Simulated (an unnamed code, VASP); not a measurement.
# Cross-check of CsBr between VASP and the unnamed code, part 2 of 2

One calculation is typed for both programs; each brings its own data sets. How far apart do they land? The structure shown is the end of the unnamed-code relaxation below.

VASP 6.6.1 and the unnamed code.

So far: The starting structure; the unnamed code: relaxation, HSE06.

## 3. VASP: single point, HSE06

Level of this step: HSE06; plane waves and PAW (Cs_sv, Br) (VASP).

The same cell, functional and mesh now go to VASP, with its own data sets.

Lines of VASP's logs that name or quote its potential files are left out.

The run reads the wave functions of an earlier VASP run, which isn't shown here.

Contents of INCAR:

```
SYSTEM = CsBr
PREC = Accurate
ENCUT = 400
EDIFF = 1E-06
NELM = 100
ISMEAR = 0
SIGMA = 0.01
LREAL = .FALSE.
ALGO = Normal
LHFCALC = .TRUE.
AEXX = 0.25
GGA = PE
HFSCREEN = 0.208
LASPH = .TRUE.
NBANDS = 14
PRECFOCK = Fast
LORBIT = 11
LWAVE = .FALSE.
LCHARG = .FALSE.
KPAR = 8
ISIF = 2
```

Contents of POSCAR:

```
CsBr
1.0
    4.3578817410      0.0000000000      0.0000000000
    0.0000000000      4.3578817410      0.0000000000
    0.0000000000      0.0000000000      4.3578817410
Cs Br
1 1
Direct
    0.0000000000      0.0000000000      0.0000000000
    0.5000000000      0.5000000000      0.5000000000
```

Contents of KPOINTS:

```
Automatic mesh
0
Gamma
4 4 4
0 0 0
```

Potentials, in the order of the species: Cs_sv and Br (PBE family, release 64).

Launch:

```bash
$ mpirun -np 8 vasp_std
```

Numbers of over 12 decimals in the logs are rounded to 6 here.

The program printed:

```text
[banner, memory and clock lines left out]
running    8 mpi-ranks, on    1 nodes
 distrk:  each k-point on    1 cores,    8 groups
 distr:  one band on    1 cores,    1 groups

 POSCAR found type information on POSCAR CsBr
 POSCAR found :  2 types and       2 ions
|                                                                             |
|           W    W    AA    RRRRR   N    N  II  N    N   GGGG   !!!           |
|           W    W   A  A   R    R  NN   N  II  NN   N  G    G  !!!           |
|           W    W  A    A  R    R  N N  N  II  N N  N  G       !!!           |
|           W WW W  AAAAAA  RRRRR   N  N N  II  N  N N  G  GGG   !            |
|           WW  WW  A    A  R   R   N   NN  II  N   NN  G    G                |
|           W    W  A    A  R    R  N    N  II  N    N   GGGG   !!!           |
|                                                                             |
|     For optimal performance we recommend to set                             |
|       NCORE = 2 up to number-of-cores-per-socket                            |
|     NCORE specifies how many cores store one orbital (NPAR=cpu/NCORE).      |
|     This setting can greatly improve the performance of VASP for DFT.       |
|     The default, NCORE=1 might be grossly inefficient on modern             |
|     multi-core architectures or massively parallel machines. Do your        |
|     Unfortunately you need to use the default for GW and RPA                |
|     calculations (for HF NCORE is supported but not extensively tested      |
|     yet).                                                                   |
|                                                                             |

 LDA part: xc-table for (Slater+PW92), standard interpolation
 found WAVECAR, reading the header
 POSCAR, INCAR and KPOINTS ok, starting setup
 FFT: planning ... GRIDC
 FFT: planning ... GRID_SOFT
 FFT: planning ... GRID
 reading WAVECAR
 the WAVECAR file was read successfully
 initial charge from wavefunction
 entering main loop
       N       E                     dE             d eps       ncg     rms          rms(c)
DAV:   2    -0.700160645226E+01   -0.15334E-02   -0.55533E-03   310   0.471E-01    0.696E-01
DAV:   3    -0.700081168872E+01    0.79476E-03   -0.59247E-04   316   0.168E-01    0.414E-01
DAV:   4    -0.700060066602E+01    0.21102E-03   -0.20776E-04   304   0.962E-02    0.245E-01
DAV:   5    -0.700054067796E+01    0.59988E-04   -0.40529E-05   334   0.467E-02    0.145E-01
DAV:   6    -0.700052094698E+01    0.19731E-04   -0.97687E-06   322   0.259E-02    0.849E-02
DAV:   7    -0.700051508749E+01    0.58595E-05   -0.34242E-06   340   0.165E-02    0.496E-02
DAV:   8    -0.700051416981E+01    0.91768E-06   -0.10973E-06   212   0.995E-03
   1 F= -.70005142E+01 E0= -.70005142E+01  d E =-.627894E-60
```

Parts of OUTCAR (step 3):

```text
ion  position               nearest neighbor table
   1  0.000  0.000  0.000-
   2  0.500  0.500  0.500-

  LATTYP: Found a simple cubic cell.
 ALAT       =     4.3578817410

 Subroutine GETGRP returns: Found 48 space group operations
 (whereof 48 operations were pure point group operations)

The static configuration has the point symmetry O_h .

 Found     10 irreducible k-points:

   k-points           NKPTS =     10   k-points in BZ     NKDIM =     64   number of bands    NBANDS=     14

   dimension x,y,z NGX =    28 NGY =   28 NGZ =   28
   dimension x,y,z NGXF=    56 NGYF=   56 NGZF=   56

   ENCUT  =  400.0 eV  29.40 Ry    5.42 a.u.   7.11  7.11  7.11*2*pi/ulx,y,z

   NELECT =      16.0000    total number of electrons

 k-points in reciprocal lattice and weights: Automatic mesh
   0.00000000  0.00000000  0.00000000       0.016
   0.25000000  0.00000000  0.00000000       0.094
   0.50000000  0.00000000  0.00000000       0.047
   0.25000000  0.25000000  0.00000000       0.188
   0.50000000  0.25000000  0.00000000       0.188
   0.50000000  0.50000000  0.00000000       0.047
   0.25000000  0.25000000  0.25000000       0.125
   0.50000000  0.25000000  0.25000000       0.188
   0.50000000  0.50000000  0.25000000       0.094
   0.50000000  0.50000000  0.50000000       0.016

  exchange ACFDT corr.  =         0.00000000  see jH, gK, PRB 81, 115126

 average (electrostatic) potential at core
       1 -45.2196       2 -60.0470

 E-fermi :  -1.2604

 k-point     1 :       0.0000    0.0000    0.0000
  band No.  band energies     occupation
    ...
      4      -8.1523      2.00000
      5      -8.1523      2.00000
      6      -1.3903      2.00000
      7      -1.3903      2.00000
      8      -1.3903      2.00000
      9       4.1112      0.00000
     10       4.7224      0.00000
     11       4.7224      0.00000
     12       8.9876      0.00000
     13       8.9876      0.00000
    ...

 k-point     2 :       0.2500    0.0000    0.0000
  band No.  band energies     occupation
    ...
      4      -8.1040      2.00000
      5      -8.1040      2.00000
      6      -2.0989      2.00000
      7      -1.4768      2.00000
      8      -1.4768      2.00000
      9       5.1153      0.00000
     10       5.3747      0.00000
     11       5.9358      0.00000
     12       8.7282      0.00000
     13       8.7282      0.00000
    ...

 k-point     3 :       0.5000    0.0000    0.0000
  band No.  band energies     occupation
    ...
      4      -8.0544      2.00000
      5      -8.0544      2.00000
      6      -2.6614      2.00000
      7      -1.5670      2.00000
      8      -1.5670      2.00000
      9       5.7496      0.00000
     10       6.9486      0.00000
     11       7.3274      0.00000
     12       8.1336      0.00000
     13       8.7009      0.00000
    ...

  Total       -0.0089185     -0.0089185     -0.0089185     -0.0000000      0.0000000      0.0000000
  in kB       -0.1726538     -0.1726538     -0.1726538     -0.0000000      0.0000000      0.0000000
  external PRESSURE =      -0.1726538 kB  Pullay stress =       0.0000000 kB

  energy-cutoff  :      400.00
  volume of cell :       82.76
      direct lattice vectors                 reciprocal lattice vectors
     4.357881741  0.000000000  0.000000000     0.229469283  0.000000000  0.000000000
     0.000000000  4.357881741  0.000000000     0.000000000  0.229469283  0.000000000
     0.000000000  0.000000000  4.357881741     0.000000000  0.000000000  0.229469283

 POSITION                                       TOTAL-FORCE (eV/Angst)
 -----------------------------------------------------------------------------------
      0.00000      0.00000      0.00000         0.000000      0.000000      0.000000
      2.17894      2.17894      2.17894         0.000000      0.000000      0.000000
 -----------------------------------------------------------------------------------
    total drift:                                0.000015      0.000015      0.000015

  FREE ENERGIE OF THE ION-ELECTRON SYSTEM (eV)
  ---------------------------------------------------
  free  energy   TOTEN  =        -7.0005141698 eV

  energy  without entropy=       -7.0005141698  energy(sigma->0) =       -7.00051417

 total charge
# of ion       s       p       d       tot
------------------------------------------
    1        2.147   4.740   0.022   6.910
    2        1.595   3.317   0.001   4.914
--------------------------------------------------
tot          3.742   8.058   0.024  11.824

[... 3 further parts left out ...]
```

The gap is read on the k-mesh alone, so it is an upper bound where the band edges lie off the mesh. The k-mesh is coarse for exact exchange; levels may shift by about 0.1 eV on a finer one. The PAW data sets were made with PBE, which is usual practice but a small mismatch for other functionals.

## 4. Differences

Known differences besides the potentials themselves: exact exchange at q = 0 is treated differently, which shows on coarse meshes; VASP keeps PBE cores, the unnamed code makes them for the functional; fixed occupations in the unnamed code, narrow Gaussian smearing in VASP; the cutoff is 420 eV in the unnamed code and 400 eV in VASP; the unnamed code's pressure holds a Pulay correction, VASP's none; VASP takes a coarser grid for exact exchange (PRECFOCK = Fast). Total energies have different zeros and are not compared.

The two programs side by side:

```
              quantity  unnamed  VASP  difference
        pressure (GPa)    0.01  -0.02       +0.02
gap on the k mesh (eV)   5.497  5.486      +0.011
```

A gap on the mesh is an upper bound, since the band edges may lie between its points.

## 5. Outcome

```
difference in gap on the k mesh (single point, HSE06) : 0.011 eV
```

The difference in gap on the k mesh is 0.011 eV (single point, HSE06), within the 0.08 eV picked in this series as the mark of a large difference. 1 further pair of this series is not shown here. Such differences can come from data sets, numerical settings and the points named under the comparisons, not from the functional's error against experiment.

[Lines on the potential files, build, host, timing and source positions are cut from VASP's logs without a mark.]

[Logs are printed without paths, hosts, clocks, repeated set-up lines and the standing remarks that a program may print on its own settings, such as how far it seeks lower states.]

[Hosts, paths, dates, database ids (printed as entryN), source tags and the programs' standing remarks are cut or masked in the printed files.]

[VASP runs that did not converge can be left out without a line of their own.]
